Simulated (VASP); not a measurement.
# Ca3Ge in VASP: further runs

Ca3Ge is run at these levels: PBEsol; tasks: single point, relaxation of the atoms.

Program: VASP 6.6.1. These are calculated values, not measurements. Logs are shortened: lines on timing, memory, paths and dates and some standing lists are left out, and cuts for length are marked.

## Step 1: The cell of the first run

The cell holds a slab with vacuum, 4 atoms: a = 3.857 Å, b = 3.857 Å, c = 24.455 Å, α = 90.00°, β = 90.00°, γ = 90.00°.

## Step 2: Single point, PBEsol

INCAR

```
SYSTEM = Ca3Ge
PREC = Accurate
ENCUT = 520
EDIFF = 1E-6
ISMEAR = 0
SIGMA = 0.1
LREAL = .FALSE.
LASPH = .TRUE.
NELM = 100
ALGO = Normal
ISIF = 2
LWAVE = .FALSE.
LCHARG = .FALSE.
LDIPOL = .TRUE.
IDIPOL = 3
DIPOL = 0.5 0.5 0.504
GGA = PS
NBANDS = 30
```

KPOINTS

```
regular mesh
0
G
  8 8 1
  0 0 0
```

POSCAR

```
Ca3Ge
1.0
    3.8570176995      0.0000000000      0.0000000000
    0.0000000000      3.8570176995      0.0000000000
    0.0000000000      0.0000000000     24.4546467410
Ca Ge
3 1
Direct
    0.5000000000      0.5000000000      0.3475822035
    0.0000000000      0.0000000000      0.4557810898
    0.5000000000      0.5000000000      0.5640455147
    0.6666666667      1.0000000000      0.6475978745
```

Potentials or basis: VASP PAW PBE potentials, release 64 (Ca_sv, Ge_d).

Command:

```
cat potpaw_PBE.64/Ca_sv/POTCAR potpaw_PBE.64/Ge_d/POTCAR > POTCAR
mpirun -np 1 vasp_std > vasp.out
```

OUTCAR:

```text
SYSTEM = Ca3Ge
   PREC = Accurate
   ENCUT = 520
   EDIFF = 1E-6
   ISMEAR = 0
   LREAL = .FALSE.
   LASPH = .TRUE.
   NELM = 100
   ISIF = 2
   GGA = PS

 ion  position               nearest neighbor table
   1  0.500  0.500  0.348-
   2  0.000  0.000  0.456-
   3  0.500  0.500  0.564-   4 2.88   4 2.88
   4  0.667  0.000  0.648-   3 2.88   3 2.88

  LATTYP: Found a simple tetragonal cell.
 ALAT       =     3.8570176995
 C/A-ratio  =     6.3402993313

  Lattice vectors:

 A1 = (   3.8570176995,   0.0000000000,   0.0000000000)
 A2 = (   0.0000000000,   3.8570176995,   0.0000000000)
 A3 = (   0.0000000000,   0.0000000000,  24.4546467410)

Analysis of symmetry for initial positions (statically):
=====================================================================
 Subroutine PRICEL returns:
 Original cell was already a primitive cell.

 Routine SETGRP: Setting up the symmetry group for a
 simple tetragonal supercell.

 Subroutine GETGRP returns: Found  2 space group operations
 (whereof  2 operations were pure point group operations)
 out of a pool of 16 trial point group operations.

The static configuration has the point symmetry C_1h.

Analysis of symmetry for dynamics (positions and initial velocities):
=====================================================================
 Subroutine PRICEL returns:
 Original cell was already a primitive cell.

 Routine SETGRP: Setting up the symmetry group for a
 simple tetragonal supercell.

 Subroutine GETGRP returns: Found  2 space group operations
 (whereof  2 operations were pure point group operations)
 out of a pool of 16 trial point group operations.

The dynamic configuration has the point symmetry C_1h.

 Subroutine INISYM returns: Found  2 space group operations
 (whereof  2 operations are pure point group operations),
 and found     1 'primitive' translations

----------------------------------------------------------------------------------------

                                     Primitive cell

  volume of cell :     363.8016

  direct lattice vectors                    reciprocal lattice vectors
     3.857017700  0.000000000  0.000000000     0.259267672  0.000000000  0.000000000
     0.000000000  3.857017700  0.000000000     0.000000000  0.259267672  0.000000000
     0.000000000  0.000000000 24.454646741     0.000000000  0.000000000  0.040892024

  length of vectors
     3.857017700  3.857017700 24.454646741     0.259267672  0.259267672  0.040892024

  position of ions in fractional coordinates (direct lattice)
     0.500000000  0.500000000  0.347582203
     0.000000000  0.000000000  0.455781090
     0.500000000  0.500000000  0.564045515
     0.666666667  0.000000000  0.647597875

  ion indices of the primitive-cell ions
   primitive index   ion index
                 1           1
                 2           2
                 3           3
                 4           4

----------------------------------------------------------------------------------------

 KPOINTS: regular mesh

Automatic generation of k-mesh.
 Grid dimensions read from file:
 generate k-points for:    8    8    1

 Generating k-lattice:

  Cartesian coordinates                     Fractional coordinates (reciprocal lattice)
     0.032408459  0.000000000  0.000000000     0.125000000  0.000000000  0.000000000
     0.000000000  0.032408459  0.000000000     0.000000000  0.125000000  0.000000000
     0.000000000  0.000000000  0.040892024     0.000000000  0.000000000  1.000000000

  Length of vectors
     0.032408459  0.032408459  0.040892024

  Shift w.r.t. Gamma in fractional coordinates (k-lattice)
     0.000000000  0.000000000  0.000000000

 Subroutine IBZKPT returns following result:
 ===========================================

 Found     25 irreducible k-points:

 Following reciprocal coordinates:
            Coordinates               Weight
  0.000000  0.000000  0.000000      1.000000
  0.125000  0.000000  0.000000      2.000000
  0.000000  0.125000  0.000000      2.000000
  0.250000  0.000000  0.000000      2.000000
  0.000000  0.250000  0.000000      2.000000
  0.375000  0.000000  0.000000      2.000000
[... 16 lines left out ...]
  0.500000  0.375000  0.000000      2.000000
 -0.375000  0.500000  0.000000      2.000000
   k-points           NKPTS =     25   k-points in BZ     NKDIM =     25   number of bands    NBANDS=     30
   number of dos      NEDOS =    301   number of ions     NIONS =      4
   total plane-waves  NPLWV = 172800
   dimension x,y,z NGX =    30 NGY =   30 NGZ =  192
   dimension x,y,z NGXF=    60 NGYF=   60 NGZF=  384
   ions per type =               3   1
   NGX,Y,Z   is equivalent  to a cutoff of  12.93, 12.93, 13.05 a.u.
   NGXF,Y,Z  is equivalent  to a cutoff of  25.86, 25.86, 26.10 a.u.
 SYSTEM =  Ca3Ge
   PREC   = accura    normal or accurate (medium, high low for compatibility)
   ISTART =      0    job   : 0-new  1-cont  2-samecut
   ICHARG =      2    charge: 1-file 2-atom 10-const
   ISPIN  =      1    spin polarized calculation?
   LNONCOLLINEAR =      F non collinear calculations
   LSORBIT =      F    spin-orbit coupling
   LASPH  =      T    aspherical Exc in radial PAW
   ENCUT  =  520.0 eV  38.22 Ry    6.18 a.u.   7.17  7.17 45.47*2*pi/ulx,y,z
   NELM   =    100;   NELMIN=  2; NELMDL= -5     # of ELM steps
   EDIFF  = 0.1E-05   stopping-criterion for ELM
   LREAL  =      F    real-space projection
   EDIFFG = 0.1E-04   stopping-criterion for IOM
   NSW    =      0    number of steps for IOM
   IBRION =     -1    ionic relax: 0-MD 1-quasi-New 2-CG
   NFREE  =      0    steps in history (QN), initial steepest desc. (CG)
   ISIF   =      2    stress and relaxation
   ISYM   =      2    0-nonsym 1-usesym 2-fastsym
   POTIM  = 0.5000    time-step for ionic-motion
   TEBEG  =    0.0;   TEEND  =   0.0 temperature during run
   PSTRESS=    0.0 pullay stress
   NELECT =      44.0000    total number of electrons
   NUPDOWN=      -1.0000    fix difference up-down
   EMIN   =  10.00;   EMAX   =-10.00  energy-range for DOS
   EFERMI =   0.00;   METHOD = LEGACY
   ISMEAR =     0;   SIGMA  =   0.10  broadening in eV -4-tet -1-fermi 0-gaus
   EFERMI_NEDOS =   21; number of points for ismear=-14 and -15
   IALGO  =     38    algorithm
   IMIX   =      4    mixing-type and parameters
     AMIX     =   0.40;   BMIX     =  1.00
     AMIX_MAG =   1.60;   BMIX_MAG =  1.00
  volume/ion in A,a.u.               =      90.95       613.76
  Fermi-wavevector in a.u.,A,eV,Ry     =   0.809601  1.529923  8.917982  0.655453
  Thomas-Fermi vector in A             =   1.918622
   LORBIT       =      0    0 simple, 1 ext, 2 COOP (PROOUT), +10 PAW based schemes
   GGA     = PS    functional components
   LHFCALC =     F    Hartree Fock is set to
   AEXX    =    0.0000 exact exchange contribution
   IVDW    =     0    specifies the selected vdW correction
   LEPSILON=     F    determine dielectric tensor
   LRPA    =     F    only Hartree local field effects (RPA)
 non-spin polarized calculation
 Gauss-broadening in eV      SIGMA  =   0.10
  energy-cutoff  :      520.00
  volume of cell :      363.80
 maximum number of plane-waves:      9836
 NGX is ok and might be reduce to    30
   NGX = 15   NGY = 15   NGZ = 91

 number of electron      44.0000016 magnetization

 dipolmoment           0.000000      0.000000      0.173999 electrons x Angstroem

 Free energy of the ion-electron system (eV)
  ---------------------------------------------------
  ext. energy  EPLUGINS =         0.00000000
  ---------------------------------------------------
  free energy    TOTEN  =        -9.32794223 eV

  energy without entropy =       -9.30993157  energy(sigma->0) =       -9.31893690

 E-fermi :  -1.3832     XC(G=0):  -3.9651

 val. band max:       -1.3838721386   @ k =  -0.2500   0.3750   0.0000
 cond. band min:      -1.3690848919   @ k =   0.3750   0.0000   0.0000
 fundamental gap:      0.0147872467
 Fermi energy:        -1.3832367818

 k-point     1 :       0.0000    0.0000    0.0000
  band No.  band energies     occupation
      1     -43.6512      2.00000
      2     -43.0228      2.00000
      3     -42.5066      2.00000
      4     -25.7635      2.00000
      5     -25.7508      2.00000
      6     -25.7484      2.00000
[... 22 lines left out ...]
     29       1.0786      0.00000
     30       1.1099      0.00000

 k-point     2 :       0.1250    0.0000    0.0000
  band No.  band energies     occupation
      1     -43.6504      2.00000
      2     -43.0220      2.00000
      3     -42.5057      2.00000
      4     -25.7626      2.00000
      5     -25.7511      2.00000
      6     -25.7486      2.00000
[... 22 lines left out ...]
     29       0.8810      0.00000
     30       1.1228      0.00000

 k-point     3 :       0.0000    0.1250    0.0000
  band No.  band energies     occupation
      1     -43.6504      2.00000
      2     -43.0220      2.00000
      3     -42.5057      2.00000
      4     -25.7632      2.00000
      5     -25.7508      2.00000
      6     -25.7488      2.00000
[... 22 lines left out ...]
     29       1.0007      0.00000
     30       1.1032      0.00000

 k-point     4 :       0.2500    0.0000    0.0000
  band No.  band energies     occupation
      1     -43.6484      2.00000
      2     -43.0200      2.00000
      3     -42.5037      2.00000
      4     -25.7603      2.00000
      5     -25.7517      2.00000
      6     -25.7491      2.00000
[... 616 lines left out ...]
     29       0.5358      0.00000
     30       0.6170      0.00000

 k-point    23 :       0.5000    0.3750    0.0000
  band No.  band energies     occupation
      1     -43.6411      2.00000
      2     -43.0124      2.00000
      3     -42.4957      2.00000
      4     -25.7563      2.00000
      5     -25.7523      2.00000
      6     -25.7520      2.00000
[... 22 lines left out ...]
     29       0.4474      0.00000
     30       0.5657      0.00000

 k-point    24 :      -0.3750    0.5000    0.0000
  band No.  band energies     occupation
      1     -43.6411      2.00000
      2     -43.0124      2.00000
      3     -42.4957      2.00000
      4     -25.7570      2.00000
      5     -25.7522      2.00000
      6     -25.7521      2.00000
[... 22 lines left out ...]
     29       0.5681      0.00000
     30       0.6724      0.00000

 [... further k-points ...]

------------------------ aborting loop because EDIFF is reached ----------------------------------------

 vacuum level on the upper side and lower side of the slab       (xc-potential included)         1.031        -1.041

  FORCE on cell =-STRESS in cart. coord.  units (eV):
  Direction    XX          YY          ZZ          XY          YZ          ZX
  --------------------------------------------------------------------------------------
  -------------------------------------------------------------------------------------
  Total       -2.4645515     -0.9521361      0.2524746      0.0000000      0.0000000      0.9365961
  in kB      -10.8538502     -4.1931938      1.1118944      0.0000000      0.0000000      4.1247561
  external PRESSURE =      -4.6450499 kB  Pullay stress =       0.0000000 kB

 VOLUME and BASIS-vectors are now :
 -----------------------------------------------------------------------------
  energy-cutoff  :      520.00
  volume of cell :      363.80
      direct lattice vectors                 reciprocal lattice vectors
     3.857017700  0.000000000  0.000000000     0.259267672  0.000000000  0.000000000
     0.000000000  3.857017700  0.000000000     0.000000000  0.259267672  0.000000000
     0.000000000  0.000000000 24.454646741     0.000000000  0.000000000  0.040892024

 POSITION                                       TOTAL-FORCE (eV/Angst)
 -----------------------------------------------------------------------------------
      1.92851      1.92851      8.50000         0.007674      0.000000      0.024283
      0.00000      0.00000     11.14597        -0.004274      0.000000     -0.134486
      1.92851      1.92851     13.79353        -0.476212      0.000000      0.087757
      2.57135      0.00000     15.83678         0.472813      0.000000      0.022445
 -----------------------------------------------------------------------------------
    total drift:                                0.000021      0.000000     -0.001603

  FREE ENERGIE OF THE ION-ELECTRON SYSTEM (eV)
  ---------------------------------------------------
  free  energy   TOTEN  =        -9.3279422288 eV

  energy  without entropy=       -9.3099315673  energy(sigma->0) =       -9.31893690

 vacuum level on the upper side and lower side of the slab         3.497         1.381
```

It took 4.6 min on 1 thread of AMD EPYC 9R45 (Zen 5), shared host; peak memory 0.56 GiB.

What came out:

| Property | Result |
| --- | --- |
| Free energy | -9.3279 eV |
| Largest force | 0.484 eV/Å |
| Band gap on the k mesh | zero (bands 22 and 23 overlap by 0.61 eV) |

Forces in eV/Å, atoms in the order of the input:
```
Ca   0.008  0.000  0.024
Ca  -0.004  0.000 -0.134
Ca  -0.476  0.000  0.088
Ge   0.473  0.000  0.022
```

Levels at points of the mesh, in eV from the Fermi level:
| k point | band 19 | band 20 | band 21 | band 22 | band 23 | band 24 | band 25 | band 26 |
| --- | --- | --- | --- | --- | --- | --- | --- | --- |
| (0.00, 0.00, 0.00) | -3.65 | -2.41 | -1.19 | 0.38 | 0.58 | 0.81 | 1.36 | 1.38 |
| (0.50, 0.00, 0.00) | -1.83 | -1.30 | -1.13 | -0.74 | 0.16 | 0.44 | 0.81 | 1.48 |
| (0.00, 0.50, 0.00) | -1.99 | -1.31 | -1.09 | -0.26 | -0.23 | 0.26 | 0.84 | 1.23 |
| (0.50, 0.50, 0.00) | -1.01 | -0.98 | -0.14 | -0.12 | 0.27 | 0.56 | 0.56 | 0.85 |

Caveat: the PAW data sets were made with another functional, which shifts forces and pressure a little.

## Step 3: Single point, PBEsol

INCAR

```
SYSTEM = Ca3Ge
PREC = Accurate
ENCUT = 520
EDIFF = 1E-6
ISMEAR = 0
SIGMA = 0.1
LREAL = .False.
LASPH = .True.
NELM = 60
ALGO = Normal
ISIF = 2
LWAVE = .False.
LCHARG = .True.
LDIPOL = .True.
IDIPOL = 3
DIPOL = 0.5 0.5 0.498
GGA = PS
LELF = .True.
LVHAR = .True.
LVACPOTAV = .True.
NBANDS = 30
```

KPOINTS

```
regular mesh
0
Gamma
  8 8 1
  0 0 0
```

Edit POSCAR of step 2 so:

```diff
@@ -11,2 +11,2 @@
     0.5000000000      0.5000000000      0.5640455147
-    0.6666666667      1.0000000000      0.6475978745
+    0.8333333333      1.0000000000      0.6260898259
```

Potentials or basis: VASP PAW PBE potentials, release 64 (Ca_sv, Ge_d).

Command:

```
cat potpaw_PBE.64/Ca_sv/POTCAR potpaw_PBE.64/Ge_d/POTCAR > POTCAR
mpirun -np 1 vasp_std > vasp.out
```

It took 4.7 min on 1 thread of AMD EPYC 9R45 (Zen 5), shared host; peak memory 0.56 GiB.

Results (log left out):

- Free energy: -9.8243 eV
- Largest force: 1.214 eV/Å
- Band gap on the k mesh: zero (bands 22 and 23 overlap by 0.52 eV)

Forces in eV/Å, atoms in the order of the input:
```
Ca   0.015  0.000 -0.009
Ca  -0.001  0.000  0.015
Ca  -1.214  0.000 -0.036
Ge   1.201  0.000  0.030
```

Levels at points of the mesh, in eV from the Fermi level:
| k point | band 19 | band 20 | band 21 | band 22 | band 23 | band 24 | band 25 | band 26 |
| --- | --- | --- | --- | --- | --- | --- | --- | --- |
| (0.00, 0.00, 0.00) | -3.60 | -2.29 | -1.14 | 0.47 | 0.54 | 0.88 | 1.24 | 1.52 |
| (0.50, 0.00, 0.00) | -2.23 | -1.33 | -1.09 | -0.37 | 0.17 | 0.45 | 1.09 | 1.25 |
| (0.00, 0.50, 0.00) | -2.21 | -1.34 | -1.09 | -0.18 | 0.05 | 0.42 | 1.09 | 1.34 |
| (0.50, 0.50, 0.00) | -1.24 | -1.18 | -0.21 | -0.20 | 0.11 | 0.56 | 0.57 | 0.93 |

Caveat: the PAW data sets were made with another functional, which shifts forces and pressure a little.

## Step 4: Relaxation of the atoms, PBEsol

INCAR

```
SYSTEM = Ca3Ge
PREC = Accurate
ENCUT = 520
EDIFF = 1E-6
ISMEAR = 0
SIGMA = 0.1
LREAL = .FALSE.
LASPH = .TRUE.
NELM = 80
ALGO = Normal
ISIF = 2
LWAVE = .FALSE.
LCHARG = .FALSE.
LDIPOL = .TRUE.
IDIPOL = 3
DIPOL = 0.5 0.5 0.510
GGA = PS
IBRION = 2
NSW = 45
EDIFFG = -0.02
KPAR = 4
```

KPOINTS

```
regular mesh
0
G
  8 8 1
  0 0 0
```

POSCAR

```
Ca3Ge
1.0
    3.8570176995      0.0000000000      0.0000000000
    0.0000000000      3.8570176995      0.0000000000
    0.0000000000      0.0000000000     24.4546467410
Ca Ge
3 1
Selective dynamics
Direct
    0.5000000000      0.5000000000      0.3475822035  F F F
    0.0000000000      0.0000000000      0.4557810898  F F F
    0.5000000000      0.5000000000      0.5640455147  F F F
    0.5000000000      0.8333333333      0.6736361388  F F T
```

Command:

```
cat potpaw_PBE.64/Ca_sv/POTCAR potpaw_PBE.64/Ge_d/POTCAR > POTCAR
mpirun -np 4 vasp_std > vasp.out
```

Wall time 4.6 min (4 MPI ranks of AMD EPYC 7R43 (Zen 3), shared host); peak memory 0.58 GiB.

The run converged. Its results:

| Item | Value |
| --- | --- |
| Free energy | -8.8568 eV |
| Energy gained by relaxing | 10.8 meV/atom |
| Ionic steps | 4 |
| Band gap on the k mesh | zero (bands 22 and 23 overlap by 0.30 eV) |

Step by step:
```
step  energy change (eV)  largest force on free atoms (eV/Å)  pressure (GPa)
   1              0.0000                              0.3983           -0.83
   2             -0.0074                              0.3689           -0.81
   3             -0.0260                              0.2730           -0.74
   4             -0.0431                              0.0090           -0.60
```

Final structure:
```xyz
4
Lattice="3.8570 0.0000 0.0000 0.0000 3.8570 0.0000 0.0000 0.0000 24.4546" Properties=species:S:1:pos:R:3 pbc="T T T"
Ca    1.9285    1.9285    8.5000
Ca    0.0000    0.0000   11.1460
Ca    1.9285    1.9285   13.7935
Ge    1.9285    3.2142   16.2814
```

Levels at points of the mesh, in eV from the Fermi level:
```csv
k point,band 20,band 21,band 22,band 23,band 24,band 25
"(0.00, 0.00, 0.00)",-2.55,-1.24,0.06,0.48,0.61,1.19
"(0.50, 0.00, 0.00)",-1.33,-1.27,-0.88,0.07,0.42,0.66
"(0.00, 0.50, 0.00)",-1.37,-1.16,-0.64,-0.16,0.12,0.70
"(0.50, 0.50, 0.00)",-0.76,-0.20,-0.16,0.40,0.50,0.51
```

Caveat: the PAW data sets were made with another functional, which shifts forces and pressure a little.

## Step 5: The runs side by side

| task | cell | atoms held fixed (from 0) | atoms held along some axes (from 0) | gap on the mesh (eV) | largest force (eV/Å) |
| --- | --- | --- | --- | --- | --- |
| single point | as given, atomic positions A | - | - | none | 0.48 |
| single point | as given, atomic positions B | - | - | none | 1.21 |
| relaxation of the atoms | atoms relaxed, atomic positions C | [0, 1, 2] | atom 3 along a and b | none | - |

Alike in all rows: level PBEsol; potentials or basis VASP PAW PBE potentials, release 64 (Ca_sv, Ge_d); no spin polarisation; k mesh 8 × 8 × 1; cutoff (eV) 520; smearing gaussian 0.1 eV.

Caveats: the PAW data sets were made with another functional, which shifts forces and pressure a little.

Absolute energies hang on the potentials; compare differences alone.

The gap in the log of VASP goes by the Fermi energy; the results here count the filled bands.